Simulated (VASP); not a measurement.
# RbVF3 (Pm-3m) in VASP: further runs

RbVF3 is run at these levels: PBEsol; tasks: single point.

Program: VASP 6.6.1. These are calculated values, not measurements. Logs are shortened: lines on timing, memory, paths and dates and some standing lists are left out, and cuts for length are marked.

## (1) The cell of the first run

The structure is cubic, space group Pm-3m (No. 221). The conventional cell has a = 4.151 Å, b = 4.151 Å, c = 4.151 Å, α = 90.00°, β = 90.00°, γ = 90.00°. Rb (site symmetry m-3m) has 12 F at 2.94 Å and 8 V at 3.59 Å within 3.9 Å. V (site symmetry m-3m) has 6 F at 2.08 Å within 2.7 Å. F (site symmetry 4/mmm) has 2 V at 2.08 Å within 2.7 Å.

## (2) Single point, PBEsol, collinear spin, ferromagnetic start

INCAR reads:

```
PREC = Accurate
ENCUT = 520
EDIFF = 1E-6
ISMEAR = 0
SIGMA = 0.02
LREAL = F
LASPH = T
NELM = 150
ALGO = Normal
ISIF = 2
LWAVE = F
LCHARG = T
ISPIN = 2
MAGMOM = 0 2.44 0 0 0
LORBIT = 11
LMAXMIX = 4
GGA = PS
LELF = T
LVHAR = T
NBANDS = 34
```

KPOINTS reads:

```
regular mesh
0
Gamma
  8 8 8
```

POSCAR reads:

```
RbVF3
1.0
    4.1511105215      0.0000000000      0.0000000000
    0.0000000000      4.1511105215      0.0000000000
    0.0000000000      0.0000000000      4.1511105215
Rb V F
1 1 3
Direct
    0.0000000000      0.0000000000      0.0000000000
    0.5000000000      0.5000000000      0.5000000000
    0.5000000000      0.5000000000      0.0000000000
    0.0000000000      0.5000000000      0.5000000000
    0.5000000000      0.0000000000      0.5000000000
```

Potentials or basis: VASP PAW PBE potentials, release 64 (Rb_sv, V_sv, F).

Launch:

```bash
cat potpaw_PBE.64/Rb_sv/POTCAR potpaw_PBE.64/V_sv/POTCAR potpaw_PBE.64/F/POTCAR > POTCAR
mpirun -np 1 vasp_std > vasp.out
```

OUTCAR:

```text
PREC = Accurate
   ENCUT = 520
   EDIFF = 1E-6
   ISMEAR = 0
   LREAL = F
   LASPH = T
   NELM = 150
   ISIF = 2
   ISPIN = 2
   LORBIT = 11
   GGA = PS

 ion  position               nearest neighbor table
   1  0.000  0.000  0.000-   3 2.94   4 2.94   5 2.94   4 2.94   5 2.94   3 2.94   4 2.94   4 2.94
                             3 2.94   5 2.94   5 2.94   3 2.94   2 3.59   2 3.59   2 3.59   2 3.59
   2  0.500  0.500  0.500-   3 2.08   4 2.08   5 2.08   3 2.08   5 2.08   4 2.08   1 3.59   1 3.59
                             1 3.59   1 3.59   1 3.59   1 3.59   1 3.59   1 3.59
   3  0.500  0.500  0.000-   2 2.08   2 2.08   1 2.94   1 2.94   1 2.94   1 2.94
   4  0.000  0.500  0.500-   2 2.08   2 2.08   1 2.94   1 2.94   1 2.94   1 2.94
   5  0.500  0.000  0.500-   2 2.08   2 2.08   1 2.94   1 2.94   1 2.94   1 2.94

  LATTYP: Found a simple cubic cell.
 ALAT       =     4.1511105215

  Lattice vectors:

 A1 = (   4.1511105215,   0.0000000000,   0.0000000000)
 A2 = (   0.0000000000,   4.1511105215,   0.0000000000)
 A3 = (   0.0000000000,   0.0000000000,   4.1511105215)

Analysis of symmetry for initial positions (statically):
=====================================================================
 Subroutine PRICEL returns:
 Original cell was already a primitive cell.

 Routine SETGRP: Setting up the symmetry group for a
 simple cubic supercell.

 Subroutine GETGRP returns: Found 48 space group operations
 (whereof 48 operations were pure point group operations)
 out of a pool of 48 trial point group operations.

The static configuration has the point symmetry O_h .

Analysis of symmetry for dynamics (positions and initial velocities):
=====================================================================
 Subroutine PRICEL returns:
 Original cell was already a primitive cell.

 Routine SETGRP: Setting up the symmetry group for a
 simple cubic supercell.

 Subroutine GETGRP returns: Found 48 space group operations
 (whereof 48 operations were pure point group operations)
 out of a pool of 48 trial point group operations.

The dynamic configuration has the point symmetry O_h .

Analysis of structural, dynamic, and magnetic symmetry:
=====================================================================
 Subroutine PRICEL returns:
 Original cell was already a primitive cell.

 Routine SETGRP: Setting up the symmetry group for a
 simple cubic supercell.

 Subroutine GETGRP returns: Found 48 space group operations
 (whereof 48 operations were pure point group operations)
 out of a pool of 48 trial point group operations.

The overall configuration has the point symmetry O_h .

 Subroutine INISYM returns: Found 48 space group operations
 (whereof 48 operations are pure point group operations),
 and found     1 'primitive' translations

----------------------------------------------------------------------------------------

                                     Primitive cell

  volume of cell :      71.5308

  direct lattice vectors                    reciprocal lattice vectors
     4.151110521  0.000000000  0.000000000     0.240899392  0.000000000  0.000000000
     0.000000000  4.151110521  0.000000000     0.000000000  0.240899392  0.000000000
     0.000000000  0.000000000  4.151110521     0.000000000  0.000000000  0.240899392

  length of vectors
     4.151110521  4.151110521  4.151110521     0.240899392  0.240899392  0.240899392

  position of ions in fractional coordinates (direct lattice)
     0.000000000  0.000000000  0.000000000
     0.500000000  0.500000000  0.500000000
     0.500000000  0.500000000  0.000000000
     0.000000000  0.500000000  0.500000000
     0.500000000  0.000000000  0.500000000

  ion indices of the primitive-cell ions
   primitive index   ion index
                 1           1
                 2           2
                 3           3
                 4           4
                 5           5

----------------------------------------------------------------------------------------
[... 28 lines left out ...]
  0.125000  0.000000  0.000000      6.000000
  0.250000  0.000000  0.000000      6.000000
  0.375000  0.000000  0.000000      6.000000
  0.500000  0.000000  0.000000      3.000000
  0.125000  0.125000  0.000000     12.000000
[... 16 lines left out ...]
  0.375000  0.375000  0.125000     24.000000
  0.500000  0.375000  0.125000     24.000000
 [... further k-points ...]
   k-points           NKPTS =     35   k-points in BZ     NKDIM =     35   number of bands    NBANDS=     34
   number of dos      NEDOS =    301   number of ions     NIONS =      5
   total plane-waves  NPLWV =  32768
   dimension x,y,z NGX =    32 NGY =   32 NGZ =   32
   dimension x,y,z NGXF=    64 NGYF=   64 NGZF=   64
   ions per type =               1   1   3
   NGX,Y,Z   is equivalent  to a cutoff of  12.82, 12.82, 12.82 a.u.
   NGXF,Y,Z  is equivalent  to a cutoff of  25.63, 25.63, 25.63 a.u.
 SYSTEM =  unknown system
   PREC   = accura    normal or accurate (medium, high low for compatibility)
   ISTART =      0    job   : 0-new  1-cont  2-samecut
   ICHARG =      2    charge: 1-file 2-atom 10-const
   ISPIN  =      2    spin polarized calculation?
   LNONCOLLINEAR =      F non collinear calculations
   LSORBIT =      F    spin-orbit coupling
   LASPH  =      T    aspherical Exc in radial PAW
   ENCUT  =  520.0 eV  38.22 Ry    6.18 a.u.   7.72  7.72  7.72*2*pi/ulx,y,z
   NELM   =    150;   NELMIN=  2; NELMDL= -5     # of ELM steps
   EDIFF  = 0.1E-05   stopping-criterion for ELM
   LREAL  =      F    real-space projection
   EDIFFG = 0.1E-04   stopping-criterion for IOM
   NSW    =      0    number of steps for IOM
   IBRION =     -1    ionic relax: 0-MD 1-quasi-New 2-CG
   NFREE  =      0    steps in history (QN), initial steepest desc. (CG)
   ISIF   =      2    stress and relaxation
   ISYM   =      2    0-nonsym 1-usesym 2-fastsym
   POTIM  = 0.5000    time-step for ionic-motion
   TEBEG  =    0.0;   TEEND  =   0.0 temperature during run
   PSTRESS=    0.0 pullay stress
   NELECT =      43.0000    total number of electrons
   NUPDOWN=      -1.0000    fix difference up-down
   EMIN   =  10.00;   EMAX   =-10.00  energy-range for DOS
   EFERMI =   0.00;   METHOD = LEGACY
   ISMEAR =     0;   SIGMA  =   0.02  broadening in eV -4-tet -1-fermi 0-gaus
   EFERMI_NEDOS =   21; number of points for ismear=-14 and -15
   IALGO  =     38    algorithm
   IMIX   =      4    mixing-type and parameters
     AMIX     =   0.40;   BMIX     =  1.00
     AMIX_MAG =   1.60;   BMIX_MAG =  1.00
  volume/ion in A,a.u.               =      14.31        96.54
  Fermi-wavevector in a.u.,A,eV,Ry     =   1.381656  2.610952 25.973170  1.908974
  Thomas-Fermi vector in A             =   2.506420
   LORBIT       =     11    0 simple, 1 ext, 2 COOP (PROOUT), +10 PAW based schemes
   GGA     = PS    functional components
   LHFCALC =     F    Hartree Fock is set to
   AEXX    =    0.0000 exact exchange contribution
   IVDW    =     0    specifies the selected vdW correction
   LEPSILON=     F    determine dielectric tensor
   LRPA    =     F    only Hartree local field effects (RPA)
 spin polarized calculation
 Gauss-broadening in eV      SIGMA  =   0.02
  energy-cutoff  :      520.00
  volume of cell :       71.53
 maximum number of plane-waves:      1956
 NGX is ok and might be reduce to    32
   NGX = 15   NGY = 15   NGZ = 15

 number of electron      43.0000005 magnetization       3.0000009

 Free energy of the ion-electron system (eV)
  ---------------------------------------------------
  ext. energy  EPLUGINS =         0.00000000
  ---------------------------------------------------
  free energy    TOTEN  =       -29.47012065 eV

  energy without entropy =      -29.47012065  energy(sigma->0) =      -29.47012065

 E-fermi :   5.1616     XC(G=0): -10.2028

 val. band max:        4.8739598682   @ k =   0.5000   0.5000   0.5000
 cond. band min:       5.4407743823   @ k =   0.0000   0.0000   0.0000
 fundamental gap:      0.5668145142
 Fermi energy:         5.1616474956

 spin component 1

 k-point     1 :       0.0000    0.0000    0.0000
  band No.  band energies     occupation
      1     -60.2352      1.00000
      2     -34.2781      1.00000
      3     -34.2779      1.00000
      4     -34.2779      1.00000
      5     -23.2125      1.00000
      6     -20.8404      1.00000
[... 853 lines left out ...]
     32      13.7712      0.00000
     33      14.2959      0.00000

 [... further k-points ...]

 spin component 2

 k-point     1 :       0.0000    0.0000    0.0000
  band No.  band energies     occupation
      1     -57.6427      1.00000
      2     -31.7175      1.00000
      3     -31.7175      1.00000
      4     -31.7174      1.00000
      5     -23.2053      1.00000
      6     -20.7695      1.00000
[... 853 lines left out ...]
     32      13.8540      0.00000
     33      14.6833      0.00000

 [... further k-points ...]

 [bands above 33 left out]

------------------------ aborting loop because EDIFF is reached ----------------------------------------

  FORCE on cell =-STRESS in cart. coord.  units (eV):
  Direction    XX          YY          ZZ          XY          YZ          ZX
  --------------------------------------------------------------------------------------
  -------------------------------------------------------------------------------------
  Total        0.0623061      0.0623061      0.0623061      0.0000000      0.0000000     -0.0000000
  in kB        1.3955591      1.3955591      1.3955591      0.0000000      0.0000000     -0.0000000
  external PRESSURE =       1.3955591 kB  Pullay stress =       0.0000000 kB

 VOLUME and BASIS-vectors are now :
 -----------------------------------------------------------------------------
  energy-cutoff  :      520.00
  volume of cell :       71.53
      direct lattice vectors                 reciprocal lattice vectors
     4.151110521  0.000000000  0.000000000     0.240899392  0.000000000  0.000000000
     0.000000000  4.151110521  0.000000000     0.000000000  0.240899392  0.000000000
     0.000000000  0.000000000  4.151110521     0.000000000  0.000000000  0.240899392

 POSITION                                       TOTAL-FORCE (eV/Angst)
 -----------------------------------------------------------------------------------
      0.00000      0.00000      0.00000         0.000000      0.000000      0.000000
      2.07556      2.07556      2.07556         0.000000      0.000000      0.000000
      2.07556      2.07556      0.00000         0.000000      0.000000      0.000000
      0.00000      2.07556      2.07556         0.000000      0.000000      0.000000
      2.07556      0.00000      2.07556         0.000000      0.000000      0.000000
 -----------------------------------------------------------------------------------
    total drift:                                0.000000     -0.000000     -0.000000

  FREE ENERGIE OF THE ION-ELECTRON SYSTEM (eV)
  ---------------------------------------------------
  free  energy   TOTEN  =       -29.4701206456 eV

  energy  without entropy=      -29.4701206456  energy(sigma->0) =      -29.47012065

 total charge

# of ion       s       p       d       tot
------------------------------------------
    1        1.936   5.359   0.029   7.324
    2        2.134   6.118   3.137  11.390
    3        1.727   4.365   0.000   6.093
    4        1.727   4.365   0.000   6.093
    5        1.727   4.365   0.000   6.093
--------------------------------------------------
tot          9.252  24.573   3.166  36.992

 magnetization (x)

# of ion       s       p       d       tot
------------------------------------------
    1       -0.000   0.000   0.003   0.004
    2        0.012   0.012   2.629   2.653
    3       -0.001   0.020   0.000   0.019
    4       -0.001   0.020   0.000   0.019
    5       -0.001   0.020   0.000   0.019
--------------------------------------------------
tot          0.009   0.074   2.632   2.714
```

Run time: 1.7 min. Hardware: 1 thread of Intel Xeon 8481C, shared host; peak memory 0.29 GiB.

What came out:

- Free energy: -29.4701 eV
- Pressure: 0.1 GPa
- Band gap on the k mesh: 0.57 eV (least direct gap 0.94 eV)
- Net moment: 3.00 μB per cell
- Site moments: Rb +0.00; V +2.65; F +0.02 μB
- Valence electrons inside the program's atomic spheres: Rb 7.32; V 11.39; F 6.09

Caveat: the PAW data sets were made with another functional, which shifts forces and pressure a little. As with any semilocal functional, this PBEsol gap is likely too small.

## (3) Single point, PBEsol, collinear spin, ferromagnetic start

INCAR reads:

```
ALGO = Normal
EDIFF = 1E-6
ENCUT = 520
GGA = PS
ISIF = 2
ISMEAR = 0
ISPIN = 2
LASPH = T
LCHARG = F
LMAXMIX = 4
LORBIT = 11
LREAL = F
LWAVE = F
MAGMOM = 0 2.42 0 0 0
NBANDS = 34
NELM = 150
PREC = Accurate
SIGMA = 0.02
```

KPOINTS reads:

```
k-points
0
Gamma
  8 8 8
```

POSCAR is that of step 2.

Potentials or basis: VASP PAW PBE potentials, release 64 (Rb_sv, V_sv, F).

Launch:

```bash
cat potpaw_PBE.64/Rb_sv/POTCAR potpaw_PBE.64/V_sv/POTCAR potpaw_PBE.64/F/POTCAR > POTCAR
mpirun -np 1 vasp_std > vasp.out
```

OUTCAR:

```text
EDIFF = 1E-6
   ENCUT = 520
   GGA = PS
   ISIF = 2
   ISMEAR = 0
   ISPIN = 2
   LASPH = T
   LORBIT = 11
   LREAL = F
   NELM = 150
   PREC = Accurate

 ion  position               nearest neighbor table
   1  0.000  0.000  0.000-   3 2.94   4 2.94   5 2.94   4 2.94   5 2.94   3 2.94   4 2.94   4 2.94
                             3 2.94   5 2.94   5 2.94   3 2.94   2 3.59   2 3.59   2 3.59   2 3.59
   2  0.500  0.500  0.500-   3 2.08   4 2.08   5 2.08   3 2.08   5 2.08   4 2.08   1 3.59   1 3.59
                             1 3.59   1 3.59   1 3.59   1 3.59   1 3.59   1 3.59
   3  0.500  0.500  0.000-   2 2.08   2 2.08   1 2.94   1 2.94   1 2.94   1 2.94
   4  0.000  0.500  0.500-   2 2.08   2 2.08   1 2.94   1 2.94   1 2.94   1 2.94
[... 1970 lines left out ...]
 POSITION                                       TOTAL-FORCE (eV/Angst)
 -----------------------------------------------------------------------------------
      0.00000      0.00000      0.00000         0.000000      0.000000      0.000000
      2.07556      2.07556      2.07556         0.000000      0.000000      0.000000
      2.07556      2.07556      0.00000         0.000000      0.000000      0.000000
      0.00000      2.07556      2.07556         0.000000      0.000000      0.000000
      2.07556      0.00000      2.07556         0.000000      0.000000      0.000000
 -----------------------------------------------------------------------------------
    total drift:                                0.000000     -0.000000     -0.000000

  FREE ENERGIE OF THE ION-ELECTRON SYSTEM (eV)
  ---------------------------------------------------
  free  energy   TOTEN  =       -29.4701206456 eV

  energy  without entropy=      -29.4701206456  energy(sigma->0) =      -29.47012065

 total charge

# of ion       s       p       d       tot
------------------------------------------
    1        1.936   5.359   0.029   7.324
    2        2.134   6.118   3.137  11.390
    3        1.727   4.365   0.000   6.093
    4        1.727   4.365   0.000   6.093
    5        1.727   4.365   0.000   6.093
--------------------------------------------------
tot          9.252  24.573   3.166  36.992

 magnetization (x)

# of ion       s       p       d       tot
------------------------------------------
    1       -0.000   0.000   0.003   0.004
    2        0.012   0.012   2.629   2.653
    3       -0.001   0.020   0.000   0.019
    4       -0.001   0.020   0.000   0.019
    5       -0.001   0.020   0.000   0.019
--------------------------------------------------
tot          0.009   0.074   2.632   2.714
```

It took 85 s on 1 thread of Intel Xeon 8481C, shared host; peak memory 0.29 GiB.

Results:

- Free energy: -29.4701 eV
- Pressure: 0.1 GPa
- Band gap on the k mesh: 0.57 eV (least direct gap 0.94 eV)
- Net moment: 3.00 μB per cell
- Site moments: Rb +0.00; V +2.65; F +0.02 μB
- Valence electrons inside the program's atomic spheres: Rb 7.32; V 11.39; F 6.09

Caveat: the PAW data sets were made with another functional, which shifts forces and pressure a little. A k mesh can miss the band edges.
